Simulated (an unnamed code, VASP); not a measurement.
# Cross-check of EuS between VASP and the unnamed code

Aim: how closely do two programs agree when they are given the same cell, functional and k mesh? The cell comes out of the VASP series on this material, whose earlier steps may have relaxed, scaled or displaced it; both programs get it as it stands.

Method: plane waves, with VASP 6.6.1 beside it; relaxation of cell and atoms at LDA, in the unnamed code.

### Step 1. The structure

The structure is cubic, space group Fm-3m (No. 225). Conventional cell: a = 5.657 Å, b = 5.657 Å, c = 5.657 Å, α = 90.00°, β = 90.00°, γ = 90.00°. Eu has 6 S at 2.83 Å nearest. S has 6 Eu at 2.83 Å nearest. Farther neighbours and most contacts between anions are not listed.

Coordinates:

```cif
data_structure
_symmetry_space_group_name_H-M 'P 1'
_symmetry_Int_Tables_number 1
_cell_length_a 4.0001
_cell_length_b 4.0001
_cell_length_c 4.0001
_cell_angle_alpha 60.000
_cell_angle_beta 60.000
_cell_angle_gamma 60.000
_cell_volume 45.26
loop_
_atom_site_label
_atom_site_type_symbol
_atom_site_fract_x
_atom_site_fract_y
_atom_site_fract_z
_atom_site_occupancy
Eu1 Eu 0.00000 0.00000 0.00000 1
S2 S 0.50000 0.50000 0.50000 1
```

### Step 2. The unnamed code: relaxation of cell and atoms, LDA

The unnamed code runs on its default PAW (the set named soft_2) files.

The relaxed volume is the usual yardstick between codes: its relative difference is about their pressure difference at one cell divided by the bulk modulus.

Input file input.yaml:

```yaml
crystal:
  lattice:
    - [0.0, 2.8284891901, 2.8284891901]
    - [2.8284891901, 0.0, 2.8284891901]
    - [2.8284891901, 2.8284891901, 0.0]
  atoms:
    - { symbol: Eu, position: [0.0, 0.0, 0.0], spin: 7.0 }
    - { symbol: S, position: [0.5, 0.5, 0.5] }
hamiltonian:
  xc: lda
  pseudopotentials: { kind: paw }
magnetization:
  spin_polarized: true
kpoints:
  mp_grid: { grid: [6, 6, 6] }
scf:
  occupations: { method: gaussian, width: 0.03 }
relax:
  f_tol: 0.01
  max_steps: 60
  cell: { stress_tol: 0.05 }
output:
  forces: true
  stress: true
```

Launch:

```console
$ dft run input.yaml --threads 4 --pin off --max-ram 9216MiB --backend cpu --events-out ev --progress --plain --runs-dir out
```

Numbers of over 12 decimals in the logs are rounded to 6 here.

The program printed:

```text
Engine: dft, aarch64-unknown-linux-gnu
Pseudopotentials: kind: paw
Pseudopotential: Eu, paw, valence charge 17, recommended cutoff 420 eV (normal), Eu.paw
Pseudopotential: S, paw, valence charge 6, recommended cutoff 420 eV (normal), S.paw
Functional definition: SPW92
  exchange = slater_x
  correlation = pw_c
Crystal: 2 atoms, lattice volume = 45.258 Å³
Basis set: ecut = 420 eV, 893 PW (Γ)
Bands: 19, of which v1, the nominal top of the filled ones, is band 12 counted from 1 (11 counted from 0)
Symmetry: 48 space group operations
Space group: Fm-3m (ITA 225), of the structure as read, at distance tolerance 3.6e-5 Å
Magnetic group: BNS 225.116 (UNI 1618), of the structure as read, at distance tolerance 3.6e-5 Å
k-points: 16 of 216
Non-local potential: Eu, projectors of the file, l = 0: 3, l = 1: 2, l = 2: 2, l = 3: 3
Non-local potential: S, projectors of the file, l = 0: 2, l = 1: 2, l = 2: 2
PAW form: soft (Blöchl's): semilocal exchange-correlation on the pseudo side does not see the compensation charge
PAW frozen core: Eu, regenerated for the run's functional, and the local potential with it (the file was generated under x = pbe(κ = 0.804, μ = 0.219515), c = pbe(β = 0.066725))
PAW frozen core: S, regenerated for the run's functional, and the local potential with it (the file was generated under x = pbe(κ = 0.804, μ = 0.219515), c = pbe(β = 0.066725))
PAW one-centre angular grid: Eu, 590 points (default); XC on 64 Gauss nodes
PAW one-centre angular grid: S, 110 points (default); XC on 64 Gauss nodes
Initial density: superposition of atomic densities (chi_scale 0.1, normalization cell)
Starting moments: Σ|m| = 7 μB on 1 of 2 sites
Initial wavefunctions: pseudopotential atomic-orbital guess
Functional: x = slater, c = lda
iter 1 solved again at ethr=2.65e-3 eV; its pass at ethr=3.10e-3 eV (dr2=6.10e-1 eV) is discarded
SCF iter   1: F=—  HF=-9439.355598 eV  |F-HF|=—  |Δ(HF+E_count)|=         —  Δρ=3.37e-2 (↑3.37e-2 ↓2.35e-2)  dr2=6.10e-1  dr2_m=2.55e-1  M=6.694 μB ∫|m|=6.789 μB  β_m=0.30  ethr=2.65e-3  ⟨swp⟩=1.0  Hψ=3829  notcnv=0
Mixer restart at iter 1: flushing history
preconditioner: auto → none  [insulator: Δε(μ)=0.083 eV  Ē_g=12.027 eV  σ=0.030 eV  W_gap=0.77  n_scr=14 (ndim 8)  ℏωp=25.3 eV  f_vac=0.000  D(μ)=2.92/eV (n_scr^D=26)  ε∞_Penn≈5.4]
SCF iter   2: F=—  HF=-9439.374953 eV  |F-HF|=—  |Δ(HF+E_count)|=   1.94e-2  Δρ=2.00e-2 (↑2.00e-2 ↓1.52e-2)  dr2=1.04e-1  dr2_m=1.11e-1  M=6.694 μB ∫|m|=6.797 μB  β_m=0.43  ethr=2.65e-3  ⟨swp⟩=2.3  Hψ=1075  notcnv=0
SCF iter   3: F=—  HF=-9439.570801 eV  |F-HF|=—  |Δ(HF+E_count)|=   1.96e-1  Δρ=1.08e-2 (↑1.08e-2 ↓6.25e-3)  dr2=1.83e-2  dr2_m=2.70e-2  M=6.720 μB ∫|m|=6.831 μB  β_m=0.70  ethr=4.54e-4  ⟨swp⟩=2.8  Hψ=1341  notcnv=0  defer=5
SCF iter   4: F=—  HF=-9439.760983 eV  |F-HF|=—  |Δ(HF+E_count)|=         —  Δρ=2.65e-3 (↑2.65e-3 ↓2.23e-3)  dr2=3.85e-3  dr2_m=1.27e-3  M=6.821 μB ∫|m|=6.921 μB  β_m=0.70  ethr=7.96e-5  ⟨swp⟩=3.8  Hψ=1681  notcnv=0  defer=10
Mixer restart at iter 4: flushing history
SCF iter   5: F=—  HF=-9439.772413 eV  |F-HF|=—  |Δ(HF+E_count)|=   1.14e-2  Δρ=6.03e-3 (↑6.03e-3 ↓1.19e-3)  dr2=1.52e-2  dr2_m=4.07e-3  M=6.883 μB ∫|m|=6.981 μB  β_m=0.72  ethr=1.68e-5  ⟨swp⟩=2.8  Hψ=1346  notcnv=0  defer=12  recentre
SCF iter   6: F=—  HF=-9439.785229 eV  |F-HF|=—  |Δ(HF+E_count)|=   1.28e-2  Δρ=2.17e-3 (↑2.17e-3 ↓1.11e-3)  dr2=7.28e-4  dr2_m=8.60e-4  M=6.888 μB ∫|m|=6.984 μB  β_m=0.90  ethr=1.68e-5  ⟨swp⟩=3.0  Hψ=1400  notcnv=0  defer=12
SCF iter   7: F=—  HF=-9439.805382 eV  |F-HF|=—  |Δ(HF+E_count)|=   2.02e-2  Δρ=2.17e-3 (↑2.17e-3 ↓7.31e-4)  dr2=2.32e-3  dr2_m=4.46e-4  M=6.917 μB ∫|m|=7.020 μB  β_m=0.70  ethr=3.16e-6  ⟨swp⟩=3.0  Hψ=1530  notcnv=0  defer=13
SCF iter   8: F=—  HF=-9439.806499 eV  |F-HF|=—  |Δ(HF+E_count)|=   1.12e-3  Δρ=5.93e-4 (↑5.93e-4 ↓5.15e-4)  dr2=5.34e-5  dr2_m=1.15e-4  M=6.917 μB ∫|m|=7.022 μB  β_m=0.85  ethr=3.16e-6  ⟨swp⟩=2.3  Hψ=1280  notcnv=0  defer=13
SCF iter   9: F=—  HF=-9439.806636 eV  |F-HF|=—  |Δ(HF+E_count)|=   1.37e-4  Δρ=4.35e-4 (↑4.35e-4 ↓6.91e-5)  dr2=6.12e-5  dr2_m=2.35e-5  M=6.917 μB ∫|m|=7.019 μB  β_m=0.85  ethr=2.32e-7  ⟨swp⟩=2.5  Hψ=1177  notcnv=0  defer=13
SCF iter  10: F=—  HF=-9439.806726 eV  |F-HF|=—  |Δ(HF+E_count)|=   9.04e-5  Δρ=1.97e-4 (↑1.97e-4 ↓3.52e-5)  dr2=1.25e-5  dr2_m=4.66e-6  M=6.917 μB ∫|m|=7.019 μB  β_m=0.92  ethr=2.32e-7  ⟨swp⟩=2.0  Hψ=1094  notcnv=0  defer=13
SCF iter  11: F=—  HF=-9439.806750 eV  |F-HF|=—  |Δ(HF+E_count)|=   2.36e-5  Δρ=4.41e-5 (↑4.41e-5 ↓8.40e-6)  dr2=6.62e-7  dr2_m=2.35e-7  M=6.917 μB ∫|m|=7.019 μB  β_m=0.89  ethr=5.45e-8  ⟨swp⟩=2.2  Hψ=993  notcnv=0  defer=13
SCF iter  12: F=—  HF=-9439.806751 eV  |F-HF|=—  |Δ(HF+E_count)|=   1.31e-6  Δρ=7.42e-6 (↑7.42e-6 ↓1.33e-6)  dr2=1.80e-8  dr2_m=6.54e-9  M=6.917 μB ∫|m|=7.019 μB  β_m=0.95  ethr=2.88e-9  ⟨swp⟩=2.0  Hψ=977  notcnv=0  defer=13
SCF iter  13: F=-9439.806751 eV  HF=-9439.806751 eV  |F-HF|=8.19e-11  |Δ(HF+E_count)|=   3.73e-8  Δρ=4.93e-7 (↑4.93e-7 ↓1.31e-7)  dr2=1.08e-10  dr2_m=2.57e-11  M=6.917 μB ∫|m|=7.019 μB  ethr=7.83e-11  ⟨swp⟩=2.3  Hψ=2030  notcnv=0
SCF 1 converged in 13 iterations: F = -9439.806751 eV  dr2 = 1.08e-10
  greatest PAW one-centre occupation: 1.000 electrons in one spin orbital (limit 2), on the Eu atom at site 0 (counted from 0), in its partial waves of l = 0
relax step   1: F+E_penalty+E_count = -9439.80675120 eV  Δ(F+E_penalty+E_count) = +0.000e0 eV  max|allowed force component| = 2.203e-30 eV/Å  Δτ_max = 0.0000 Å  P = +0.060 GPa  Ω = 45.258 Å³  (13 SCF iters, dr2 threshold 1.00e-7 eV, accepted)
[...]
relax step   2: F+E_penalty+E_count = -9439.80672539 eV  Δ(F+E_penalty+E_count) = +2.581e-5 eV  max|allowed force component| = 7.231e-30 eV/Å  Δτ_max = 0.0000 Å  P = -0.051 GPa  Ω = 45.329 Å³  energy of the carried Pulay correction = -2.772e-5 eV  (7 SCF iters, dr2 threshold 8.94e-9 eV, accepted)
[...]
relax step   3: F+E_penalty+E_count = -9439.80674336 eV  Δ(F+E_penalty+E_count) = -1.797e-5 eV  max|allowed force component| = 8.546e-31 eV/Å  Δτ_max = 0.0000 Å  P = -0.000 GPa  Ω = 45.296 Å³  energy of the carried Pulay correction = -1.496e-5 eV  (6 SCF iters, dr2 threshold 6.50e-9 eV, accepted)
[...]
relax step   4: F+E_penalty+E_count = -9439.80674336 eV  Δ(F+E_penalty+E_count) = -1.091e-11 eV  max|allowed force component| = 6.574e-31 eV/Å  Δτ_max = 0.0000 Å  P = +0.000 GPa  Ω = 45.296 Å³  stress off target by 4.97e-5 GPa  SCF on the basis re-selected at this cell (its energy is not comparable with the rows above)  (7 SCF iters)
basis re-selected at this cell: Δ(F+E_penalty+E_count) = -1.091e-11 eV, ΔP = +0.000 GPa vs the last step (what re-selecting the basis moved, of the pressure what is left beyond the Pulay correction that the steps carried, after the strain that the cell walked since its last selection, with what the two solves' SCF thresholds leave and, on support functions, any second-order correction that the steps lacked; it is no  [...]
SCF converged after 7 iterations
Magnetization: 6.9167 μB (14.9583 up, 8.0417 down)
Absolute magnetization: 7.0191 μB (∫|ρ↑−ρ↓|, with the PAW one-centre terms)
Spin contamination: 0.0110 ħ² per cell (⟨S²⟩ above its minimum at these occupations)
Per-site moments (μB) at R_I (Å): [(6.633133, 1.167080), (-0.040509, 1.167080)]
Free energy (F): -9439.806743 eV
Harris-Foulkes:  -9439.806743 eV  (|F-HF|=7.28e-12)
Internal energy: -9439.805737 eV  (E = F + TS)
E sigma→0 (E₀):  -9439.806240 eV
Entropy (-TS):   -0.001007 eV (-0.503 meV/atom)
Fermi energy:    11.954065 eV
--- Per-component energies (eV) ---
  E_band       = 29.770567
  E_kinetic    = 468.104942
  E_local      = -1984.737248  (includes V_loc(G=0)·N_el)
  E_nonlocal   = 499.308481
  E_hartree    = 784.771979
  E_xc         = -276.890636
  E_vxc        = -296.590800  (∫ρ·V_xc dr)
  E_paw        = -6752.855061  (= ΣΔE_a)
  E_vpaw       = -225.858691  (= ΣTr[D̂ρ^β])
  E_aug_tail   = 0.000001  (compensation charges beyond the density's cutoff)
  E_ewald      = -2178.796281
  E_core_change = 1.288086  (= ΣΔE_core)
  E_smearing   = -0.001007  (= −TS)
  E_closure    = -0.000000  (closes the sum)
  Σ components = -9439.806743   (vs F -9439.806743, Δ=0.00e0)
--- Forces (eV/Å), atoms counted from 1 ---
  atom   1  Eu     0.00000000    -0.00000000    -0.00000000
  atom   2  S      0.00000000    -0.00000000     0.00000000
  max |Σ_I F_I| component: 2.24e-30 eV/Å
--- Stress (GPa, compression-positive) ---
        0.000050      -0.000000      -0.000000
       -0.000000       0.000050      -0.000000
       -0.000000       0.000000       0.000050
  P = ⅓ Tr σ = 0.0000 GPa (0.000 kbar)
--- Relaxed structure (3 steps of the walk, 3 accepted, 1 SCFs on fresh bases) ---
  F+E_penalty+E_count = -9439.80674336 eV   max|allowed force component| = 6.574e-31 eV/Å   (the final SCF, on the basis selected at the relaxed cell)
  cell:  # Å, volume = 45.2960 Å³
    - [0, 2.829285, 2.829285]
    - [2.829285, 0, 2.829285]
    - [2.829285, 2.829285, 0]
  atoms:
    - { symbol: Eu, position: [0, 0, 0] }
    - { symbol: S, position: [0.5, 0.5, 0.5] }
```

Run time: 2.5 s. Hardware: 4 threads of Arm Neoverse V2, shared host; peak memory 0.33 GiB.

[end of part 1 of 2]

[Lines on the potential files, build, host, timing and source positions are cut from VASP's logs without a mark.]

[Logs are printed without paths, hosts, clocks, repeated set-up lines and the standing remarks that a program may print on its own settings, such as how far it seeks lower states.]

[Hosts, paths, dates, database ids (printed as entryN), source tags and the programs' standing remarks are cut or masked in the printed files.]
